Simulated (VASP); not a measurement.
**MnSb: magnetic orders**

Is MnSb a ferromagnet or an antiferromagnet at this level? The start is a cell from a database of measured crystal structures.

Main program and level: VASP 6.6.1; LDA, DFT+U (Mn d 2 eV), spin-polarised from a ferromagnetic start; plane waves and PAW (Sb, Mn), in the first sound run; inputs show where later runs differ.

Most raw output is cut from this account.

The database entry behind the starting cell differs from later determinations by our own check (a about 0.5 % long), so it need not match the best structure at ambient conditions.

**1. The structure**

Symmetry: P6_3/mmc, No. 194, hexagonal system. The conventional cell has a = 4.150 Å, b = 4.150 Å, c = 5.780 Å, α = 90.00°, β = 90.00°, γ = 120.00°. Sb has 6 Mn at 2.80 Å nearest. Nearest to Mn lie 6 Sb at 2.80 Å and 2 Mn at 2.89 Å. Farther neighbours are not listed.

Structure file:

```cif
data_structure
_symmetry_space_group_name_H-M 'P 1'
_symmetry_Int_Tables_number 1
_cell_length_a 4.1500
_cell_length_b 4.1500
_cell_length_c 5.7800
_cell_angle_alpha 90.000
_cell_angle_beta 90.000
_cell_angle_gamma 120.000
_cell_volume 86.21
loop_
_atom_site_label
_atom_site_type_symbol
_atom_site_fract_x
_atom_site_fract_y
_atom_site_fract_z
_atom_site_occupancy
Sb1 Sb 0.66667 0.33333 0.75000 1
Sb2 Sb 0.33333 0.66667 0.25000 1
Mn3 Mn 0.00000 0.00000 0.50000 1
Mn4 Mn 0.00000 0.00000 0.00000 1
```

**2. Relax in the ferromagnetic state**

All later runs share one geometry, relaxed here from a start with parallel moments; where they turned over, the text says so.

Contents of INCAR:

```
SYSTEM = MnSb
PREC = Accurate
ENCUT = 350
EDIFF = 1E-05
NELM = 120
ISMEAR = 0
SIGMA = 0.05
LREAL = .FALSE.
ALGO = Normal
GGA = CA
NBANDS = 25
ISPIN = 2
MAGMOM = 0 0 4 4
LDAU = .TRUE.
LDAUTYPE = 2
LDAUL = -1 2
LDAUU = 0 2
LDAUJ = 0 0
LDAUPRINT = 1
LASPH = .TRUE.
LMAXMIX = 4
LORBIT = 11
LWAVE = .FALSE.
LCHARG = .FALSE.
IBRION = 2
NSW = 30
ISIF = 3
EDIFFG = -0.02
POTIM = 0.4
```

Contents of POSCAR:

```
MnSb
1.0
    4.1500000000      0.0000000000      0.0000000000
   -2.0750000000      3.5940054257      0.0000000000
    0.0000000000      0.0000000000      5.7800000000
Sb Mn
2 2
Direct
    0.6666666667      0.3333333333      0.7500000000
    0.3333333333      0.6666666667      0.2500000000
    0.0000000000      0.0000000000      0.5000000000
    0.0000000000      0.0000000000      0.0000000000
```

Contents of KPOINTS:

```
Automatic mesh
0
Gamma
5 5 3
0 0 0
```

Potentials, in the order of the species: Sb and Mn (LDA family, release 64).

Started as:

```bash
$ mpirun -np 1 vasp_std
```

The job ended after 63 s (1 MPI rank of Intel Xeon Platinum 8488C (Sapphire Rapids), shared host; peak memory 0.17 GiB).

The magnetic state follows from one typed start and may not be the lowest. The k-mesh is coarse for a metal. A U on the itinerant d states of such a compound is hard to justify; it moves the bands at the Fermi level and favours large moments. The data set Mn keeps the semicore shell frozen, which is cheaper and a little less accurate. The run keeps the 24 symmetry operations of its start, so it cannot find a distortion of lower symmetry.

Step by step:

```tsv
step	energy less that of the first step (eV)	largest force (eV/Å)	pressure (GPa)	volume (Å³)
1	0.0000	0.0000	-5.47	86.21
2	-0.1198	0.0000	0.48	79.07
3	-0.1203	0.0000	-0.17	79.55
4	-0.1203	0.0000	0.04	79.42
```

```tsv
conventional cell, symmetrised	before	after	change
a (Å)	4.150	4.035	-2.8 %
b (Å)	4.150	4.035	-2.8 %
c (Å)	5.780	5.634	-2.5 %
volume (Å³/atom)	21.55	19.86	-7.9 %
```

The relaxed structure:

```cif
data_structure
_symmetry_space_group_name_H-M 'P 1'
_symmetry_Int_Tables_number 1
_cell_length_a 4.0346
_cell_length_b 4.0346
_cell_length_c 5.6339
_cell_angle_alpha 90.000
_cell_angle_beta 90.000
_cell_angle_gamma 120.000
_cell_volume 79.42
loop_
_atom_site_label
_atom_site_type_symbol
_atom_site_fract_x
_atom_site_fract_y
_atom_site_fract_z
_atom_site_occupancy
Sb1 Sb 0.66667 0.33333 0.75000 1
Sb2 Sb 0.33333 0.66667 0.25000 1
Mn3 Mn 0.00000 0.00000 0.50000 1
Mn4 Mn 0.00000 0.00000 0.00000 1
```

This step gave:

```yaml
electronic_cycles: 32
electrons: 24
free_energy_toten: -26.30 eV
energy_at_zero_smearing: -26.30 eV
fermi_energy: 7.627 eV
moment_of_the_cell_from_the_last_line_of_the_log: 7.093 μB
labelled_metallic_from_the_levels_on_this_mesh: yes
```

Spin moment in the PAW sphere by atom:

```tsv
atom	spin moment in the PAW sphere (μB)
Sb1	-0.12
Sb2	-0.12
Mn3	3.59
Mn4	3.59
```

The run ended after 4 ionic steps, 0.120 eV below its first step, once forces and stress met EDIFFG = -0.02.

**3. Magnetic order, start order fm, signs ++**

This step: LDA, DFT+U (Mn d 2 eV), spin-polarised, from parallel moments; plane waves and PAW (Sb, Mn) (VASP 6.6.1).

Each run starts from other signs of the moments at the same geometry and cutoff; gentle mixing helps it keep them. Any wave vector in a name is a fraction of the reciprocal vectors of the first cell as typed.

Contents of INCAR:

```
SYSTEM = MnSb
PREC = Accurate
ENCUT = 350
EDIFF = 1E-06
NELM = 150
ISMEAR = 0
SIGMA = 0.05
LREAL = .FALSE.
ALGO = Normal
GGA = CA
NBANDS = 21
ISPIN = 2
MAGMOM = 0 0 4 4
LDAU = .TRUE.
LDAUTYPE = 2
LDAUL = -1 2
LDAUU = 0 2
LDAUJ = 0 0
LDAUPRINT = 1
LASPH = .TRUE.
LMAXMIX = 4
LORBIT = 11
LWAVE = .FALSE.
LCHARG = .TRUE.
AMIX = 0.2
BMIX = 1E-04
AMIX_MAG = 0.8
BMIX_MAG = 1E-04
```

Contents of POSCAR:

```
MnSb
1.0
    4.0345557885      0.0000000000      0.0000000000
   -2.0172778942      3.4940278058      0.0000000000
    0.0000000000      0.0000000000      5.6339464125
Sb Mn
2 2
Direct
    0.6666666667      0.3333333333      0.7500000000
    0.3333333333      0.6666666667      0.2500000000
    0.0000000000      0.0000000000      0.5000000000
    0.0000000000      0.0000000000      0.0000000000
```

KPOINTS is that of step 2.

Started as:

```bash
$ mpirun -np 1 vasp_std
```

The job ended after 26 s (1 MPI rank; peak memory 0.16 GiB).

Numbers from this step:

```
electronic cycles       : 16
free energy (TOTEN)     : -26.29 eV
energy at zero smearing : -26.29 eV
Fermi energy            : 7.628 eV
```

Spin density in the ac plane at fractional y = 0.000, with atoms of Mn within 0.2 Å of it.

Ten even steps from '_' (0.0 e/Å³) to '@' (4.4 e/Å³), each cell a mean:
```
##++..__________________--**
--::____________________..::
____________________________
____________________________
____________________________
____________________________
____________________________
==::____________________..--
%%**::__________________--##
@@**::__________________--##
++==..__________________::==
....______________________..
____________________________
____________________________
____________________________
____________________________
....______________________..
**==..__________________::++
@@##::__________________--%%
```
Columns run along a (4.0 Å), rows up along c (5.6 Å). Atoms in or near the plane, at fractional coordinates: Mn at (0.00, 0.50), Mn at (0.00, 0.00).

Valence density in the ac plane at fractional y = 0.000, with atoms of Mn within 0.2 Å of it. It is the smooth field of the valence electrons, not physical close to the nuclei.

Values in e/Å³, 19 rows by 14 columns, each cell a mean:
```
4.7 3.3 1.1 0.4 0.2 0.2 0.1 0.1 0.2 0.2 0.2 0.5 1.8 3.8
2.3 1.6 0.6 0.3 0.2 0.2 0.2 0.2 0.2 0.2 0.2 0.3 0.9 1.8
0.6 0.4 0.3 0.2 0.2 0.2 0.2 0.2 0.2 0.2 0.2 0.2 0.3 0.5
0.3 0.3 0.2 0.2 0.2 0.2 0.2 0.2 0.2 0.2 0.2 0.2 0.2 0.3
0.2 0.2 0.2 0.2 0.2 0.2 0.2 0.3 0.2 0.2 0.2 0.2 0.2 0.2
0.3 0.3 0.2 0.2 0.2 0.2 0.2 0.2 0.2 0.2 0.2 0.2 0.2 0.3
0.8 0.6 0.3 0.2 0.2 0.2 0.2 0.2 0.2 0.2 0.2 0.3 0.4 0.6
2.5 1.8 0.6 0.3 0.2 0.2 0.2 0.2 0.2 0.2 0.2 0.3 1.0 2.0
5.2 3.6 1.2 0.4 0.2 0.2 0.1 0.1 0.1 0.2 0.2 0.5 2.0 4.2
5.7 4.0 1.3 0.4 0.2 0.2 0.1 0.1 0.1 0.2 0.2 0.5 2.2 4.6
3.5 2.4 0.8 0.3 0.2 0.2 0.2 0.2 0.2 0.2 0.2 0.4 1.4 2.8
1.2 0.8 0.4 0.3 0.2 0.2 0.2 0.2 0.2 0.2 0.2 0.3 0.5 1.0
0.4 0.3 0.2 0.2 0.2 0.2 0.2 0.2 0.2 0.2 0.2 0.2 0.3 0.3
0.2 0.2 0.2 0.2 0.2 0.2 0.2 0.2 0.2 0.2 0.2 0.2 0.2 0.2
0.2 0.2 0.2 0.2 0.2 0.2 0.2 0.2 0.2 0.2 0.2 0.2 0.2 0.2
0.4 0.4 0.3 0.2 0.2 0.2 0.2 0.2 0.2 0.2 0.2 0.2 0.3 0.4
1.4 1.0 0.4 0.3 0.2 0.2 0.2 0.2 0.2 0.2 0.2 0.3 0.6 1.1
4.0 2.8 0.9 0.4 0.2 0.2 0.2 0.2 0.2 0.2 0.2 0.4 1.6 3.2
5.9 4.1 1.4 0.4 0.2 0.2 0.1 0.1 0.1 0.2 0.2 0.6 2.3 4.7
```
Columns run along a (4.0 Å), rows up along c (5.6 Å). Atoms in or near the plane, at fractional coordinates: Mn at (0.00, 0.50), Mn at (0.00, 0.00).

The largest moment at the end is 3.59 μB, and the moments of the cell sum to 7.09 μB.

**4. Magnetic order, start order AFM 1, signs +-**

This step: LDA, DFT+U (Mn d 2 eV), spin-polarised, from moments of both signs; plane waves and PAW (Sb, Mn) (VASP 6.6.1).

Changes to INCAR since step 3:

```diff
@@ -12,3 +12,3 @@
 ISPIN = 2
-MAGMOM = 0 0 4 4
+MAGMOM = 0 0 4 -4
 LDAU = .TRUE.
```

POSCAR is that of step 3.

KPOINTS is that of step 3.

Started as:

```bash
$ mpirun -np 1 vasp_std
```

Run time: 29 s. Hardware: 1 MPI rank; peak memory 0.16 GiB.

This step gave:

- electronic cycles: 15
- free energy (TOTEN): -26.07 eV
- energy at zero smearing: -26.07 eV
- Fermi energy: 7.670 eV

Spin moment in the PAW sphere by atom:

```tsv
atom	spin moment in the PAW sphere (μB)
Sb1	0.00
Sb2	0.00
Mn3	3.54
Mn4	-3.54
```

Spin density in the ac plane at fractional y = 0.000, with atoms of Mn within 0.2 Å of it.

Values in e/Å³, 19 rows by 14 columns, each cell a mean:
```
-3.4 -2.4 -0.8 -0.2  0.0  0.0  0.0  0.0  0.0  0.0 -0.1 -0.3 -1.3 -2.7
-1.6 -1.1 -0.3 -0.1  0.0  0.0  0.0  0.0  0.0  0.0 -0.1 -0.1 -0.6 -1.3
-0.3 -0.2 -0.1  0.0  0.0  0.0  0.0  0.0  0.0  0.0  0.0 -0.1 -0.1 -0.3
-0.1 -0.1  0.0  0.0  0.0  0.0  0.0  0.0  0.0  0.0  0.0  0.0  0.0 -0.1
 0.0  0.0  0.0  0.0  0.0  0.0  0.0  0.0  0.0  0.0  0.0  0.0  0.0  0.0
 0.1  0.1  0.0  0.0  0.0  0.0  0.0  0.0  0.0  0.0  0.0  0.0  0.1  0.1
 0.5  0.3  0.1  0.1  0.0  0.0  0.0  0.0  0.0  0.0  0.0  0.1  0.2  0.4
 1.8  1.2  0.4  0.1  0.0  0.0  0.0  0.0  0.0  0.0  0.1  0.2  0.7  1.4
 3.8  2.6  0.9  0.2  0.0  0.0  0.0  0.0  0.0  0.0  0.1  0.3  1.5  3.0
 4.2  2.9  1.0  0.2  0.1  0.0  0.0  0.0  0.0  0.0  0.1  0.3  1.6  3.4
 2.5  1.7  0.5  0.2  0.0  0.0  0.0  0.0  0.0  0.0  0.1  0.2  0.9  2.0
 0.8  0.5  0.2  0.1  0.0  0.0  0.0  0.0  0.0  0.0  0.0  0.1  0.3  0.6
 0.2  0.1  0.1  0.0  0.0  0.0  0.0  0.0  0.0  0.0  0.0  0.0  0.1  0.1
 0.0  0.0  0.0  0.0  0.0  0.0  0.0  0.0  0.0  0.0  0.0  0.0  0.0  0.0
 0.0  0.0  0.0  0.0  0.0  0.0  0.0  0.0  0.0  0.0  0.0  0.0  0.0  0.0
-0.2 -0.2 -0.1  0.0  0.0  0.0  0.0  0.0  0.0  0.0  0.0  0.0 -0.1 -0.2
-0.9 -0.6 -0.2 -0.1  0.0  0.0  0.0  0.0  0.0  0.0  0.0 -0.1 -0.3 -0.7
-2.9 -2.0 -0.6 -0.2  0.0  0.0  0.0  0.0  0.0  0.0 -0.1 -0.2 -1.1 -2.3
-4.3 -3.0 -1.0 -0.3 -0.1  0.0  0.0  0.0  0.0  0.0 -0.1 -0.4 -1.7 -3.5
```
Columns run along a (4.0 Å), rows up along c (5.6 Å). Atoms in or near the plane, at fractional coordinates: Mn at (0.00, 0.50), Mn at (0.00, 0.00).

Valence density in the ac plane at fractional y = 0.000, with atoms of Mn within 0.2 Å of it. It is the smooth field of the valence electrons, not physical close to the nuclei.

Values in e/Å³, 19 rows by 14 columns, each cell a mean:
```
4.7 3.3 1.1 0.4 0.2 0.2 0.1 0.1 0.2 0.2 0.2 0.5 1.9 3.8
2.1 1.5 0.6 0.3 0.2 0.2 0.2 0.2 0.2 0.2 0.2 0.3 0.9 1.8
0.5 0.4 0.3 0.2 0.2 0.2 0.2 0.2 0.2 0.2 0.2 0.2 0.3 0.4
0.3 0.2 0.2 0.2 0.2 0.2 0.2 0.2 0.2 0.2 0.2 0.2 0.2 0.2
0.2 0.2 0.2 0.2 0.2 0.2 0.3 0.3 0.2 0.2 0.2 0.2 0.2 0.2
0.3 0.2 0.2 0.2 0.2 0.2 0.2 0.2 0.2 0.2 0.2 0.2 0.2 0.3
0.7 0.5 0.3 0.2 0.2 0.2 0.2 0.2 0.2 0.2 0.2 0.3 0.4 0.6
2.4 1.7 0.7 0.3 0.2 0.2 0.2 0.2 0.2 0.2 0.2 0.4 1.0 2.0
5.2 3.6 1.2 0.4 0.2 0.2 0.1 0.1 0.1 0.2 0.2 0.5 2.1 4.2
5.7 4.0 1.3 0.4 0.2 0.2 0.1 0.1 0.1 0.2 0.2 0.5 2.2 4.6
3.4 2.4 0.9 0.3 0.2 0.2 0.2 0.2 0.2 0.2 0.2 0.4 1.4 2.8
1.1 0.8 0.4 0.3 0.2 0.2 0.2 0.2 0.2 0.2 0.2 0.3 0.5 0.9
0.3 0.3 0.2 0.2 0.2 0.2 0.2 0.2 0.2 0.2 0.2 0.2 0.3 0.3
0.2 0.2 0.2 0.2 0.2 0.2 0.2 0.3 0.2 0.2 0.2 0.2 0.2 0.2
0.2 0.2 0.2 0.2 0.2 0.2 0.2 0.3 0.2 0.2 0.2 0.2 0.2 0.2
0.4 0.3 0.3 0.2 0.2 0.2 0.2 0.2 0.2 0.2 0.2 0.2 0.3 0.4
1.2 0.9 0.4 0.3 0.2 0.2 0.2 0.2 0.2 0.2 0.2 0.3 0.6 1.0
4.0 2.8 1.0 0.4 0.2 0.2 0.2 0.2 0.2 0.2 0.2 0.4 1.6 3.2
5.9 4.1 1.4 0.4 0.2 0.2 0.1 0.1 0.1 0.2 0.2 0.5 2.3 4.7
```
Columns run along a (4.0 Å), rows up along c (5.6 Å). Atoms in or near the plane, at fractional coordinates: Mn at (0.00, 0.50), Mn at (0.00, 0.00).

The largest moment at the end is 3.54 μB, and the moments of the cell sum to 0.00 μB.

**5. No spin polarisation**

This step: LDA, DFT+U (Mn d 2 eV), no spin polarisation; plane waves and PAW (Sb, Mn) (VASP 6.6.1).

A run without spin shows what magnetism as such gains.

Changes to INCAR since step 4:

```diff
@@ -10,5 +10,3 @@
 GGA = CA
-NBANDS = 21
-ISPIN = 2
-MAGMOM = 0 0 4 -4
+NBANDS = 18
 LDAU = .TRUE.
@@ -23,3 +21,3 @@
 LWAVE = .FALSE.
-LCHARG = .TRUE.
+LCHARG = .FALSE.
 AMIX = 0.2
```

POSCAR is that of step 4.

KPOINTS is that of step 4.

Started as:

```bash
$ mpirun -np 1 vasp_std
```

Elapsed: 12 s, on 1 MPI rank; peak memory 0.15 GiB.

This run has no spin polarisation, so a moment on Mn, if there is one, isn't seen. A U on the itinerant d states of such a compound is hard to justify; it moves the bands at the Fermi level.

This step gave:

| Item | Value |
| --- | --- |
| electronic cycles | 17 |
| free energy (TOTEN) | -23.33 eV |
| energy at zero smearing | -23.33 eV |
| Fermi energy | 6.975 eV |

Energy at zero smearing: -23.32566 eV.

**6. Summary**

This step: collinear magnetic orders, LDA, DFT+U (Mn d 2 eV); plane waves and PAW (VASP 6.6.1).

No new run; the numbers come from the runs before.

This step gave:

```
mean moment in the lowest run         : 3.592 μB
constant fitted for the nearest pairs : 55.15 meV
```

Orders, by row:

```tsv
order	signs	energy above the lowest (meV/magnetic atom)	total moment (μB)	mean moment on carriers (μB)	gap on the mesh (eV)	signs at the end, of the atoms given a moment
fm	++	0	7.093	3.592	0	++
afm 1	+-	110.3	0	3.537	0	+-
nm		1482	0	0	0	-
```

E = E0 - sum over pairs, each once, of J e_i.e_j with unit vectors; J > 0 favours parallel moments; fitted to the orders that kept their signs. Exchange, by row:

```tsv
pair	distance, in the start or the relaxed cell (Å)	J (meV)
Mn-Mn	2.89	55.15
```

**7. Magnetic order, other settings: BMIX = 0.5 and k = [4, 4, 2]**

This step: LDA, DFT+U (Mn d 2 eV), spin-polarised, from parallel moments; plane waves and PAW (Sb, Mn) (VASP 6.6.1).

The run is repeated with some settings moved, to see what they change.

Contents of INCAR:

```
SYSTEM = MnSb
PREC = Accurate
ENCUT = 350
EDIFF = 1E-05
NELM = 120
ISMEAR = 0
SIGMA = 0.05
LREAL = .FALSE.
ALGO = Fast
GGA = CA
NBANDS = 25
ISPIN = 2
MAGMOM = 0 0 4 4
LDAU = .TRUE.
LDAUTYPE = 2
LDAUL = -1 2
LDAUU = 0 2
LDAUJ = 0 0
LDAUPRINT = 1
LASPH = .TRUE.
LMAXMIX = 4
LORBIT = 11
LWAVE = .FALSE.
LCHARG = .FALSE.
BMIX = 0.5
NELMDL = -8
```

POSCAR is that of step 5.

Contents of KPOINTS:

```
Automatic mesh
0
Gamma
4 4 2
0 0 0
```

Started as:

```bash
$ mpirun -np 1 vasp_std
```

It took 25 s on 1 MPI rank; peak memory 0.16 GiB.

The mesh holds 8 irreducible points against 10. BMIX and NELMDL act on the way to self-consistency or on speed; a fully converged result doesn't depend on them, though slow mixing can meet EDIFF with the stress still off.

This step gave:

```
electronic cycles                                 : 18
free energy (TOTEN)                               : -26.09 eV
energy at zero smearing                           : -26.09 eV
Fermi energy                                      : 8.024 eV
moment of the cell, from the last line of the log : 6.667 μB
```

Spin moment in the PAW sphere by atom:

```tsv
atom	spin moment in the PAW sphere (μB)
Sb1	-0.15
Sb2	-0.15
Mn3	3.44
Mn4	3.44
```

Settings moved on purpose: BMIX = 0.5, NELMDL = -8 and a k-mesh of 4×4×2 in place of 5×5×3.

Against the run that it repeats, EDIFF, NBANDS, ALGO and AMIX also differ.

Side by side:

```tsv
quantity	this run	the run it repeats	difference
energy at zero smearing (eV)	-26.086	-26.291	0.204
free energy (TOTEN) (eV)	-26.091	-26.292	0.201
Fermi energy (eV)	8.0242	7.628	0.396
moment of the cell, from the last line of the log (μB)	6.6671	7.0931	-0.426
electronic cycles	18	16	2
```

The two runs differ clearly in the moment of the cell, from the last line of the log: 6.67 μB against 7.09 μB.

The total energy moves by 51.0 meV an atom.

**8. Summary of results**

| Property | Result |
| --- | --- |
| mean moment in the lowest run | 3.59 μB |
| constant fitted for the nearest pairs | 55.2 meV |

In words: The lowest run started as fm and holds 3.59 μB on average over the atoms that were given a moment; the next state, from afm 1, lies 110.3 meV a magnetic atom higher. It ends with the signs ++ and a net moment of 7.09 μB a cell: the moments given at the start all parallel. The fit has as many unknowns as energies, so it is exact by construction; shells that turn over together are lumped into one constant, and others are left out. On this k mesh the moments and energy differences of a metal are not converged, and no denser mesh was tried, so the order found is tentative. No other collinear orders were tried, and their comparison leaves spin-orbit coupling out.

[Lines on the potential files, build, host, timing and source positions are cut from VASP's logs without a mark.]

[Logs are printed without paths, hosts, clocks, repeated set-up lines and the standing remarks that a program may print on its own settings, such as how far it seeks lower states.]

[Hosts, paths, dates, database ids (printed as entryN), source tags and the programs' standing remarks are cut or masked in the printed files.]

[In band tables of VASP the shares of atoms and orbitals are scaled to a sum of 1 inside the atoms' spheres.]

[Runs that stopped without an error message from VASP are left out.]
